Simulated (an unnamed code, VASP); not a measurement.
## BiTeBr: VASP beside the unnamed code

Aim: how closely do two programs agree when they are given the same cell, functional and k mesh? The structure shown comes from an earlier run, which isn't shown and may have moved the atoms alone.

Program: the unnamed code. Level of theory: plane waves, with VASP 6.6.1 beside it; LDA. Results are calculated unless marked as measured.

### Step 1. Starting point

The structure is trigonal, space group P3m1 (No. 156). The conventional cell has a = 4.228 Å, b = 4.228 Å, c = 6.325 Å, α = 90.00°, β = 90.00°, γ = 120.00°. Nearest to Bi lie 3 Te at 2.99 Å and 3 Br at 3.07 Å. Nearest to Te lie 3 Bi at 2.99 Å. Br has 3 Bi at 3.07 Å nearest. Farther neighbours and most contacts between anions are not listed.

### Step 2. The unnamed code: elastic constants, LDA

The unnamed code runs on its default PAW (the set named soft_2) files.

Elastic constants are differences of stresses under small strains, so they test the stress and the mesh.

input.yaml

```yaml
crystal:
  lattice:
    - [4.2282134466, 0.0, 0.0]
    - [-2.1141067233, 3.6617402574, 0.0]
    - [0.0, 0.0, 6.3247268094]
  atoms:
    - { symbol: Bi, position: [0.0, 0.0, 0.0064259245] }
    - { symbol: Te, position: [0.3333333333, 0.6666666667, 0.2802516441] }
    - { symbol: Br, position: [0.6666666667, 0.3333333333, 0.7133224315] }
kpoints:
  mp_grid: { grid: [9, 9, 6] }
hamiltonian:
  xc: lda
scf:
  occupations: { method: gaussian, width: 0.02 }
output:
  forces: true
  stress: true
  eigenvalues: true
elastic:
  mode: relaxed_ion
  stencil: two_point
```

On the command line:

```console
$ dft run input.yaml --threads 4 --pin off --max-ram 8192MiB --backend cpu --events-out ev --progress --plain --runs-dir out
```

Numbers of over 12 decimals in the logs are rounded to 6 here.

Output:

```text
Engine: dft, aarch64-unknown-linux-gnu
Pseudopotentials: kind: paw
Pseudopotential: Bi, paw, valence charge 15, recommended cutoff 420 eV (normal), Bi.paw
Pseudopotential: Te, paw, valence charge 16, recommended cutoff 420 eV (normal), Te.paw
Pseudopotential: Br, paw, valence charge 7, recommended cutoff 420 eV (normal), Br.paw
Functional definition: SPW92
  exchange = slater_x
  correlation = pw_c
Crystal: 3 atoms, lattice volume = 97.923 Å³
Basis set: ecut = 420 eV, 1935 PW (Γ)
Bands: 23, of which v1, the nominal top of the filled ones, is band 19 counted from 1 (18 counted from 0)
Symmetry: 6 space group operations
Space group: P3m1 (ITA 156), of the structure as read, at distance tolerance 4.6e-5 Å
k-points: 62 of 486 (time reversal used)
Non-local potential: Bi, projectors of the file, l = 0: 2, l = 1: 2, l = 2: 2, l = 3: 2
Non-local potential: Te, projectors of the file, l = 0: 2, l = 1: 2, l = 2: 2, l = 3: 2
Non-local potential: Br, projectors of the file, l = 0: 2, l = 1: 2, l = 2: 2
PAW form: soft (Blöchl's): semilocal exchange-correlation on the pseudo side does not see the compensation charge
PAW frozen core: Bi, regenerated for the run's functional, and the local potential with it (the file was generated under x = pbe(κ = 0.804, μ = 0.219515), c = pbe(β = 0.066725))
PAW frozen core: Te, regenerated for the run's functional, and the local potential with it (the file was generated under x = pbe(κ = 0.804, μ = 0.219515), c = pbe(β = 0.066725))
PAW frozen core: Br, regenerated for the run's functional, and the local potential with it (the file was generated under x = pbe(κ = 0.804, μ = 0.219515), c = pbe(β = 0.066725))
PAW one-centre angular grid: Bi, 590 points (default); XC on 64 Gauss nodes
PAW one-centre angular grid: Te, 590 points (default); XC on 64 Gauss nodes
PAW one-centre angular grid: Br, 110 points (default); XC on 64 Gauss nodes
Initial density: superposition of atomic densities (neutral atoms: chi_scale 0, normalization atom), corrected by the library's trained network
Initial wavefunctions: pseudopotential atomic-orbital guess
Functional: x = slater, c = lda
SCF iter   1: F=—  HF=-21608.273803 eV  |F-HF|=—  |Δ(HF+E_count)|=         —  Δρ=3.82e-3  dr2=9.49e-3  ethr=1.77e-3  ⟨swp⟩=7.7  Hψ=7579  notcnv=0
preconditioner: auto → Resta (q_TF=auto, 2.330 Å⁻¹)  ε∞=4.2  [insulator: Δε(μ)=0.900 eV  Ē_g=8.960 eV  σ=0.020 eV  W_gap=1.00  n_scr=22 (ndim 8)  ℏωp=15.9 eV  f_vac=0.030  D(μ)=0.00/eV (n_scr^D=0)  ε∞_Penn≈4.2]
SCF iter   2: F=—  HF=-21608.269755 eV  |F-HF|=—  |Δ(HF+E_count)|=   4.05e-3  Δρ=2.15e-3  dr2=2.40e-3  ethr=2.50e-5  ⟨swp⟩=2.3  Hψ=2920  notcnv=0
SCF iter   3: F=—  HF=-21608.269337 eV  |F-HF|=—  |Δ(HF+E_count)|=   4.18e-4  Δρ=4.39e-4  dr2=3.00e-4  ethr=6.32e-6  ⟨swp⟩=2.7  Hψ=2712  notcnv=0
SCF iter   4: F=—  HF=-21608.269282 eV  |F-HF|=—  |Δ(HF+E_count)|=   5.53e-5  Δρ=1.31e-4  dr2=2.38e-5  ethr=7.91e-7  ⟨swp⟩=2.3  Hψ=2149  notcnv=0
SCF iter   5: F=—  HF=-21608.269281 eV  |F-HF|=—  |Δ(HF+E_count)|=   4.74e-7  Δρ=3.45e-5  dr2=1.54e-6  ethr=6.26e-8  ⟨swp⟩=2.5  Hψ=2582  notcnv=0
SCF iter   6: F=—  HF=-21608.269282 eV  |F-HF|=—  |Δ(HF+E_count)|=   1.17e-6  Δρ=1.47e-5  dr2=3.20e-7  ethr=4.06e-9  ⟨swp⟩=2.0  Hψ=2604  notcnv=0
SCF iter   7: F=—  HF=-21608.269282 eV  |F-HF|=—  |Δ(HF+E_count)|=   3.17e-8  Δρ=3.69e-6  dr2=1.87e-8  ethr=8.42e-10  ⟨swp⟩=2.0  Hψ=2604  notcnv=0
SCF iter   8: F=—  HF=-21608.269282 eV  |F-HF|=—  |Δ(HF+E_count)|=   1.05e-9  Δρ=9.21e-7  dr2=9.02e-10  ethr=4.92e-11  ⟨swp⟩=2.0  Hψ=2596  notcnv=0
SCF iter   9: F=—  HF=-21608.269282 eV  |F-HF|=—  |Δ(HF+E_count)|=  2.55e-11  Δρ=2.11e-7  dr2=5.78e-11  ethr=2.37e-12  ⟨swp⟩=2.0  Hψ=2603  notcnv=0
SCF iter  10: F=—  HF=-21608.269282 eV  |F-HF|=—  |Δ(HF+E_count)|=  7.28e-12  Δρ=5.69e-8  dr2=5.62e-12  ethr=1.52e-13 (applied; sched 1.00e-12)  ⟨swp⟩=2.0  Hψ=2294  notcnv=0
SCF iter  11: F=—  HF=-21608.269282 eV  |F-HF|=—  |Δ(HF+E_count)|=  3.64e-12  Δρ=1.54e-8  dr2=4.30e-13  ethr=1.48e-14 (applied; sched 1.00e-12)  ⟨swp⟩=3.0  Hψ=2701  notcnv=0
SCF iter  12: F=-21608.269282 eV  HF=-21608.269282 eV  |F-HF|=0.00e0  |Δ(HF+E_count)|=    0.00e0  Δρ=5.23e-9  dr2=5.11e-14  ethr=1.00e-12  ⟨swp⟩=5.0  Hψ=5270  notcnv=0
SCF 1 converged in 12 iterations: F = -21608.269282 eV  dr2 = 5.11e-14
  greatest PAW one-centre occupation: 0.999 electrons in one spin orbital (limit 2), on the Te atom at site 1 (counted from 0), in its partial waves of l = 2
relax step   1: F+E_penalty+E_count = -21608.26928239 eV  Δ(F+E_penalty+E_count) = +0.000e0 eV  max|allowed force component| = 9.805e-4 eV/Å  Δτ_max = 0.0000 Å  (12 SCF iters, accepted)
[...]
relax step   1: F+E_penalty+E_count = -21608.26922465 eV  Δ(F+E_penalty+E_count) = +0.000e0 eV  max|allowed force component| = 1.799e-2 eV/Å  Δτ_max = 0.0000 Å  (11 SCF iters, accepted)
[...]
relax step   2: F+E_penalty+E_count = -21608.26926529 eV  Δ(F+E_penalty+E_count) = -4.063e-5 eV  max|allowed force component| = 9.399e-4 eV/Å  Δτ_max = 0.0029 Å  (8 SCF iters, accepted)
[...]
relax step   3: F+E_penalty+E_count = -21608.26926542 eV  Δ(F+E_penalty+E_count) = -1.314e-7 eV  max|allowed force component| = 2.818e-5 eV/Å  Δτ_max = 0.0002 Å  (6 SCF iters, accepted)
iter 1 solved again at ethr=1.00e-12 eV; its pass at ethr=3.10e-3 eV (dr2=5.54e-14 eV) is discarded
SCF iter   1: F=—  HF=-21608.269265 eV  |F-HF|=—  |Δ(HF+E_count)|=         —  Δρ=5.82e-9  dr2=4.05e-14  ethr=1.00e-12  ⟨swp⟩=2.6  Hψ=17861  notcnv=0
SCF iter   2: F=-21608.269265 eV  HF=-21608.269265 eV  |F-HF|=3.64e-12  |Δ(HF+E_count)|=  1.09e-11  Δρ=3.36e-9  dr2=1.37e-14  ethr=1.00e-12  ⟨swp⟩=5.9  Hψ=13491  notcnv=0
SCF 34 converged in 2 iterations: F = -21608.269265 eV  dr2 = 1.37e-14
SCF converged after 10 iterations
Free energy (F): -21608.269283 eV
Harris-Foulkes:  -21608.269283 eV  (|F-HF|=3.64e-12)
Internal energy: -21608.269283 eV  (E = F + TS)
E sigma→0 (E₀):  -21608.269283 eV
Fermi energy:    7.464652 eV
--- Per-component energies (eV) ---
  E_band       = -422.362479
  E_kinetic    = 618.164789
  E_local      = -3453.561580  (includes V_loc(G=0)·N_el)
  E_nonlocal   = 332.381260
  E_hartree    = 1559.568732
  E_xc         = -536.308358
  E_vxc        = -355.173584  (∫ρ·V_xc dr)
  E_paw        = -17023.061961  (= ΣΔE_a)
  E_vpaw       = -683.310113  (= ΣTr[D̂ρ^β])
  E_aug_tail   = -0.000715  (compensation charges beyond the density's cutoff)
  E_ewald      = -3106.331738
  E_core_change = 0.880288  (= ΣΔE_core)
  E_smearing   = -0.000000  (= −TS)
  E_closure    = 0.000000  (closes the sum)
  Σ components = -21608.269283   (vs F -21608.269283, Δ=0.00e0)
--- Forces (eV/Å), atoms counted from 1 ---
  atom   1  Bi     0.00000000    -0.00000000     0.00000948
  atom   2  Te     0.00000000    -0.00000000     0.00000943
  atom   3  Br     0.00000000     0.00000000     0.00000952
  max |Σ_I F_I| component: 2.84e-5 eV/Å
--- Stress (GPa, compression-positive) ---
       -0.014127       0.000000      -0.000000
        0.000000      -0.014127      -0.000000
        0.000000      -0.000000      -0.018204
  P = ⅓ Tr σ = -0.0155 GPa (-0.155 kbar)
--- Band table (eV; the first three rows and the last of 62) ---
  k-point 0: bands = [... 15 lower, 4.8193, 5.9447, 6.1398, 6.1398, 8.5372, 9.2795, 9.2795, 13.3377]
  k-point 1: bands = [... 15 lower, 4.8088, 6.1860, 6.1860, 6.2328, 8.4213, 9.1835, 9.1835, 13.2373]
  k-point 2: bands = [... 15 lower, 4.7891, 6.2825, 6.2825, 6.7236, 8.1347, 8.9938, 8.9938, 12.7887]
  k-point 61: bands = [... 15 lower, 2.8943, 5.6745, 6.1335, 6.4424, 8.7776, 9.7271, 10.1501, 13.9136]
--- Elastic constants: 3 strain directions × 2 members + reference (group order 6) ---
  dense FFT box of the reference and of every strained cell: 30×30×45
  strains applied: 11, 33, 23; error gains: componentwise 1.00 (the most a stress slope's error grows in a printed constant), spectral 1.41 (1 for all six strains in a standard setting)
  reference relaxed by the batch: 4 steps; max|allowed force component| 9.80e-4 eV/Å at the deck's positions, 7.85e-8 at the last accepted step, 4.57e-8 by the solve of record
  largest displacement 2.3e-4 Å; the constants are those of the deck's cell at these positions:
  atoms:
    - { symbol: Bi, position: [0, 0, 0.00641611] }
    - { symbol: Te, position: [0.333333, 0.666667, 0.280225] }
    - { symbol: Br, position: [0.666667, 0.333333, 0.713359] }
  C = ∂σ_k/∂η_j (tension-positive GPa; Voigt order 11 22 33 23 13 12):
        57.540     16.846     16.544     -7.564      0.000      0.000
        16.846     57.540     16.544      7.564      0.000      0.000
        16.539     16.539     31.856      0.000      0.000      0.000
        -7.565      7.565     -0.000     14.276      0.000      0.000
         0.000      0.000      0.000      0.000     14.276     -7.565
         0.000      0.000      0.000      0.000     -7.564     20.347
  reference stress σ⁰ (GPa):      0.014      0.014      0.018      0.000      0.000     -0.000
  C* (energy form; C + prestress term) asymmetry max|C*_kj − C*_jk| = 5.901e-4 GPa — a small one proves nothing (zero by symmetry where the batch's group is 432, −43m or m−3m); a large one is finite-difference/SCF noise where every solve meets its electron count
  moduli (Voigt/Reuss/Hill, GPa): K = 27.42/25.34/26.38   G = 16.25/12.91/14.58   E = 36.94   ν = 0.267
  mechanically stable: yes (min eigenvalue of sym C = 9.16 GPa)
  strain η (Voigt 11):  stress-route row diagonal C_11 = 57.54 GPa, energy-path curvature d²(F+E_count+ΔE)/dδ²/Ω₀ = 57.53 GPa
         δ    σ_11 (GPa)             F (eV)   n_scf  n_hpsi   n_pw
    -2.000e-3      -0.1016      -21608.2692313       2   32737   1936   relax 5 steps, max|allowed force component| 2.81e-6 eV/Å
     2.000e-3       0.1285      -21608.2691980       2   32754   1950   relax 5 steps, max|allowed force component| 1.52e-6 eV/Å
  strain η (Voigt 33):  stress-route row diagonal C_33 = 31.86 GPa, energy-path curvature d²(F+E_count+ΔE)/dδ²/Ω₀ = 31.86 GPa
         δ    σ_33 (GPa)             F (eV)   n_scf  n_hpsi   n_pw
    -2.000e-3      -0.0465      -21608.2692678       2   14421   1944   relax 3 steps, max|allowed force component| 1.96e-7 eV/Å
     2.000e-3       0.0809      -21608.2692216       2   14384   1959   relax 3 steps, max|allowed force component| 3.33e-7 eV/Å
  strain η (Voigt 23):  stress-route row diagonal C_44 = 14.28 GPa, energy-path curvature d²(F+E_count+ΔE)/dδ²/Ω₀ = 14.26 GPa
         δ    σ_23 (GPa)             F (eV)   n_scf  n_hpsi   n_pw
    -2.000e-3      -0.0288      -21608.2692651       2   32691   1948   relax 4 steps, max|allowed force component| 2.81e-5 eV/Å
     2.000e-3       0.0283      -21608.2692654       2   32633   1948   relax 3 steps, max|allowed force component| 2.82e-5 eV/Å
```

The job ended after 2.6 min (4 threads of Arm Neoverse V2, shared host; peak memory 0.6 GiB).

In the SCF lines HF is the Harris–Foulkes energy and dr2 the Hartree energy of the density residual, in eV; the loop may stop once dr2 is under the threshold and the program's other checks hold. Hψ counts applications of the Hamiltonian.

(Continued in part 2 of 2.)

[Lines on the potential files, build, host, timing and source positions are cut from VASP's logs without a mark.]

[Logs are printed without paths, hosts, clocks, repeated set-up lines and the standing remarks that a program may print on its own settings, such as how far it seeks lower states.]

[Hosts, paths, dates, database ids (printed as entryN), source tags and the programs' standing remarks are cut or masked in the printed files.]

[VASP runs that did not converge can be left out without a line of their own.]
